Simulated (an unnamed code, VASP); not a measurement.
# One calculation of ZrZn, two programs

```
CELL_PARAMETERS angstrom
3.33600 0.00000 0.00000
0.00000 3.33600 0.00000
0.00000 0.00000 3.33600
ATOMIC_POSITIONS crystal
Zr 0.50000 0.50000 0.50000
Zn 0.00000 0.00000 0.00000
```

Alike in both runs: task single point; functional PBE; k mesh 10 × 10 × 10; occupations fermi-dirac, width 0.08 eV; no spin polarisation.

|  | VASP | unnamed code |
| --- | --- | --- |
| version | VASP 6.6.1 | unnamed code |
| potentials or method | VASP PAW PBE potentials, release 64 (Zr_sv, Zn), cutoff 520 eV | all-electron LAPW, scalar-relativistic |

|  | VASP | unnamed code | unnamed code less VASP |
| --- | --- | --- | --- |
| pressure (GPa) | 0.4 | 0.3 | -0.17 |

The unnamed code ran all-electron here, so the differences hold the error of VASP's frozen core and of both bases.
